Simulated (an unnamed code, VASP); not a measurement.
# Al16GaB15O47 (V_O-Ga_B): VASP beside the unnamed code, part 2 of 2

One calculation is typed for both programs; each brings its own data sets. How far apart do they land? The cell is taken from a series of runs on this material, whose earlier steps may have relaxed, scaled, displaced or heated it; both programs get it as it stands.

VASP 6.6.1 and the unnamed code.

So far: Starting point; the unnamed code: single point, HSE06.

## Step 3: VASP: single point, HSE06

Level of this step: HSE06, spin-polarised from a ferromagnetic start; plane waves and PAW (Al, B, O, Ga_d) (VASP).

The same cell, functional and mesh now go to VASP, with its own data sets.

Lines of VASP's logs that name or quote its potential files are left out.

The run reads the wave functions of an earlier VASP run, which isn't shown here.

INCAR

```
SYSTEM = Al16GaB15O47
PREC = Accurate
ENCUT = 520
EDIFF = 1E-06
NELM = 100
ISMEAR = 0
SIGMA = 0.01
LREAL = Auto
ALGO = Normal
LHFCALC = .TRUE.
AEXX = 0.25
GGA = PE
HFSCREEN = 0.208
LASPH = .TRUE.
NELECT = 385
NBANDS = 247
ISPIN = 2
MAGMOM = -0 0 -0 -0 -0 -0 -0 -0 -0 -0 -0 -0 -0 -0 -0 -0 -0 -0 -0 0 0 -0 -0 -0 0 -0 0 0 -0 -0 -0 0 0 -0 0.01 -0 0 0 0 0 0 0 -0 0.04 0.63 -0 -0 0 0.01 0 0.01 0 -0 -0 0 0 -0 0 0 0 0 0 0 0 0 0 -0 -0 -0 0 0.01 -0 0.01 0 0 0 0.1 0.02 -0
PRECFOCK = Fast
LORBIT = 11
LWAVE = .FALSE.
LCHARG = .FALSE.
ISIF = 2
NUPDOWN = 1
```

POSCAR

```
Al16GaB15O47
1.0
    4.4753042491      2.5838181129      9.1582650571
   -4.4753042491      2.5838181129      9.1582650571
    0.0000000000     -5.1676362259      9.1582650571
Al B O Ga
16 15 47 1
Direct
    0.0028600000      0.9982000000      0.9958500000
    0.2466100000      0.2497300000      0.2569000000
    0.0004400000      0.9999100000      0.4987700000
    0.2478500000      0.2497400000      0.7459900000
    0.0170000000      0.4917900000      0.9822600000
    0.2407900000      0.7474600000      0.2500000000
    0.0025300000      0.4918800000      0.5049600000
    0.2473200000      0.7557300000      0.7551100000
    0.4854300000      0.0323000000      0.9816300000
    0.7666400000      0.2175100000      0.2430100000
    0.4981700000      0.9986000000      0.5044900000
    0.7522900000      0.2494700000      0.7535000000
    0.5023000000      0.4977400000      0.0045500000
    0.7586900000      0.7582500000      0.2586100000
    0.4750700000      0.4954300000      0.5443800000
    0.7563700000      0.7449800000      0.7503200000
    0.1219200000      0.1256900000      0.1232200000
    0.3802000000      0.3717500000      0.3757100000
    0.1247200000      0.1243300000      0.6252000000
    0.3706600000      0.3802500000      0.8880600000
    0.1280400000      0.6212200000      0.1268300000
    0.3697100000      0.8773900000      0.3710000000
    0.1302200000      0.6272800000      0.6154200000
    0.3742100000      0.8767300000      0.8774100000
    0.6219900000      0.1257800000      0.1266900000
    0.8660700000      0.3697600000      0.3809400000
    0.6271600000      0.1283100000      0.6179600000
    0.8755500000      0.3732900000      0.8765400000
    0.8767300000      0.8622900000      0.3808100000
    0.6252300000      0.6230300000      0.6299700000
    0.8787800000      0.8736700000      0.8712100000
    0.1215400000      0.4694700000      0.2813100000
    0.4689800000      0.2787200000      0.1281600000
    0.2162900000      0.3738500000      0.0368700000
    0.3751600000      0.0282500000      0.2175500000
    0.0228100000      0.2229800000      0.3774600000
    0.2787100000      0.1231500000      0.4725700000
    0.1376300000      0.4706600000      0.7661200000
    0.4736800000      0.2840000000      0.6181700000
    0.2252500000      0.3708300000      0.5272600000
    0.3763600000      0.0277300000      0.7218100000
    0.0285300000      0.2189000000      0.8758200000
    0.2721000000      0.1364400000      0.9653800000
    0.1265100000      0.9701000000      0.2751900000
    0.4482200000      0.8047500000      0.1152700000
    0.2189500000      0.8750500000      0.0286000000
    0.3849000000      0.5264200000      0.2235700000
    0.0308800000      0.7105800000      0.3798000000
    0.2888800000      0.6248600000      0.4635300000
    0.1244000000      0.9712500000      0.7794300000
    0.4725600000      0.7774300000      0.6261900000
    0.2240700000      0.8739000000      0.5273800000
    0.3670300000      0.5357500000      0.7361700000
    0.0299400000      0.7208800000      0.8759300000
    0.2817300000      0.6238100000      0.9750100000
    0.9659100000      0.2768500000      0.1258500000
    0.7228600000      0.3697100000      0.0335900000
    0.8808800000      0.0113800000      0.2217600000
    0.5348400000      0.2179200000      0.3746900000
    0.7783000000      0.1315100000      0.4610800000
    0.6263300000      0.4701200000      0.7827600000
    0.9703900000      0.2770600000      0.6258300000
    0.7114600000      0.3763500000      0.5322900000
    0.8733600000      0.0290400000      0.7223100000
    0.5259600000      0.2300400000      0.8751100000
    0.7770100000      0.1203300000      0.9746200000
    0.6211300000      0.9713900000      0.2824200000
    0.9737600000      0.7757700000      0.1242600000
    0.7175900000      0.8719300000      0.0305000000
    0.8566600000      0.5260000000      0.2219500000
    0.5276600000      0.7129500000      0.3650300000
    0.7787300000      0.6211600000      0.4740700000
    0.6260600000      0.9775100000      0.7749000000
    0.9772900000      0.7803200000      0.6163900000
    0.7226300000      0.8703300000      0.5317700000
    0.8758100000      0.5255500000      0.7223300000
    0.5296200000      0.7233000000      0.8857100000
    0.8055200000      0.6139600000      0.9539300000
    0.6633200000      0.6713900000      0.1425500000
```

KPOINTS

```
Automatic mesh
0
Gamma
1 1 1
0 0 0
```

PAW data sets: Al, B, O and Ga_d (PBE family, release 64).

Started as:

```console
> export OMP_NUM_THREADS=3
> mpirun -np 1 vasp_gam
```

Numbers of over 12 decimals in the logs are rounded to 6 here.

Output:

```text
[banner, memory and clock lines left out]
running    1 mpi-ranks, on    1 nodes
[...]
Offloading initialized ...    1 GPUs detected
[...]
LDA part: xc-table for (Slater+PW92), standard interpolation
 found WAVECAR, reading the header
 POSCAR, INCAR and KPOINTS ok, starting setup
[...]
reading WAVECAR
 the WAVECAR file was read successfully
 initial charge from wavefunction
 entering main loop
       N       E                     dE             d eps       ncg     rms          rms(c)
DAV:   1    -0.746142375898E+03   -0.74614E+03   -0.13110E+01  1344   0.111E+01    0.244E+01
DAV:   2    -0.746850167596E+03   -0.70779E+00   -0.20234E+00  1408   0.615E+00    0.201E+01
DAV:   3    -0.747914396948E+03   -0.10642E+01   -0.20568E+00  1208   0.432E+00    0.129E+01
DAV:   4    -0.747850043915E+03    0.64353E-01   -0.10931E+00  1192   0.360E+00    0.829E+00
[...]
DAV:  15    -0.747843915663E+03    0.29567E-05   -0.32158E-06   984   0.799E-03    0.263E-02
DAV:  16    -0.747843914615E+03    0.10478E-05   -0.12645E-06   720   0.557E-03    0.153E-02
DAV:  17    -0.747843914224E+03    0.39089E-06   -0.75783E-07   680   0.412E-03
   1 F= -.74784391E+03 E0= -.74784391E+03  d E =-.185080E-16  mag=     1.0003
```

Parts of OUTCAR (step 3):

```text
  Total      -21.5637035    -26.7939104    -26.7172607      1.2942943      0.0491175     -6.4300564
  in kB      -54.3732098    -67.5612568    -67.3679833      3.2635829      0.1238505    -16.2134860
  external PRESSURE =     -63.1008166 kB  Pullay stress =       0.0000000 kB

  FREE ENERGIE OF THE ION-ELECTRON SYSTEM (eV)
  ---------------------------------------------------
  free  energy   TOTEN  =      -747.8439142241 eV

  energy  without entropy=     -747.8439142241  energy(sigma->0) =     -747.84391422

 magnetization (x)
# of ion       s       p       d       tot
------------------------------------------
    1       -0.000  -0.000   0.000  -0.000
    2        0.000   0.000   0.000   0.000
    3       -0.000  -0.000   0.000  -0.000
    4        0.000  -0.000   0.000  -0.000
    5       -0.000  -0.000   0.000  -0.000
    6       -0.002  -0.003   0.000  -0.005
    7        0.000  -0.000   0.000  -0.000
    8       -0.000  -0.000   0.000  -0.000
    9       -0.001  -0.002   0.000  -0.003
   10       -0.000   0.000   0.000  -0.000
   11       -0.000  -0.000   0.000  -0.000
   12       -0.000   0.000   0.000  -0.000
   13       -0.000  -0.000   0.000  -0.001
[...]
--------------------------------------------------
tot          0.006   0.861   0.003   0.869

[... 3 further parts left out ...]
[key lines of the parts left out:]
E-fermi :   3.7998
```

The run ends at a pressure of -6.31 GPa, with forces up to 0.095 eV/Å.

## Step 4: Comparison

Known differences besides the potentials themselves: exact exchange at q = 0 is treated differently, which shows on coarse meshes; VASP keeps PBE cores, the unnamed code makes them for the functional; fixed occupations in the unnamed code, narrow Gaussian smearing in VASP; the cutoff is 420 eV in the unnamed code and 520 eV in VASP (PREC = Accurate, projectors in real space); VASP takes a coarser grid for exact exchange (PRECFOCK = Fast); site moments are counted in spheres of each program's own size. Total energies have different zeros and are not compared.

The two programs side by side:

| quantity | unnamed code | VASP | difference |
| --- | --- | --- | --- |
| total moment, fixed by the input (μB) | 1.00 | 1.00 | 0.00 |
| moment on O45 (μB) | 0.63 | 0.62 | +0.01 |
| moment on O77 (μB) | 0.10 | 0.13 | -0.03 |
| moment on O44 (μB) | 0.04 | 0.05 | -0.01 |

Forces on 9 of the 79 atoms, those with the largest forces and the largest differences (eV/Å; atoms numbered as in POSCAR):

| atom | unnamed code x, y, z | VASP x, y, z |
| --- | --- | --- |
| O34 | 0.010, 0.007, 0.004 | -0.034, -0.068, -0.009 |
| O36 | 0.004, 0.000, -0.002 | 0.088, -0.001, 0.002 |
| O41 | -0.009, -0.003, -0.004 | -0.049, 0.072, -0.004 |
| O46 | -0.007, -0.002, -0.005 | -0.049, -0.072, -0.007 |
| O49 | -0.010, -0.012, -0.014 | 0.036, 0.063, -0.013 |
| O52 | 0.000, -0.007, 0.006 | -0.037, -0.084, 0.010 |
| O56 | -0.009, 0.004, 0.002 | -0.095, 0.001, 0.005 |
| O64 | -0.005, -0.003, -0.004 | -0.052, 0.075, -0.004 |
| O77 | 0.000, 0.000, 0.002 | 0.087, 0.010, -0.003 |

The forces differ by 35 meV/Å r.m.s., where the r.m.s. force is 0.007 eV/Å in the unnamed code and 0.035 eV/Å in VASP: the atoms lie near their places of rest in the unnamed code, so a percentage would say little (all taken over all components). The cell carries a charge of +3 e against a uniform background, so its pressure also hangs on how the neutralising background is counted, and in a defect's cell a gap may be the spacing between its levels.

## Step 5: Summary of results

```
r.m.s. force difference (single point, HSE06) : 35 meV/Å
```

**Reading.** The r.m.s. force difference is 35 meV/Å (single point, HSE06), beyond the 12 meV/Å picked in this series as the mark of a large difference. What causes the difference of the single point, HSE06 pair stays open here. Such differences can come from data sets, numerical settings and the points named under the comparisons, not from the functional's error against experiment.

[Lines on the potential files, build, host, timing and source positions are cut from VASP's logs without a mark.]

[Logs are printed without paths, hosts, clocks, repeated set-up lines and the standing remarks that a program may print on its own settings, such as how far it seeks lower states.]

[Hosts, paths, dates, database ids (printed as entryN), source tags and the programs' standing remarks are cut or masked in the printed files.]

[VASP runs that did not converge can be left out without a line of their own.]
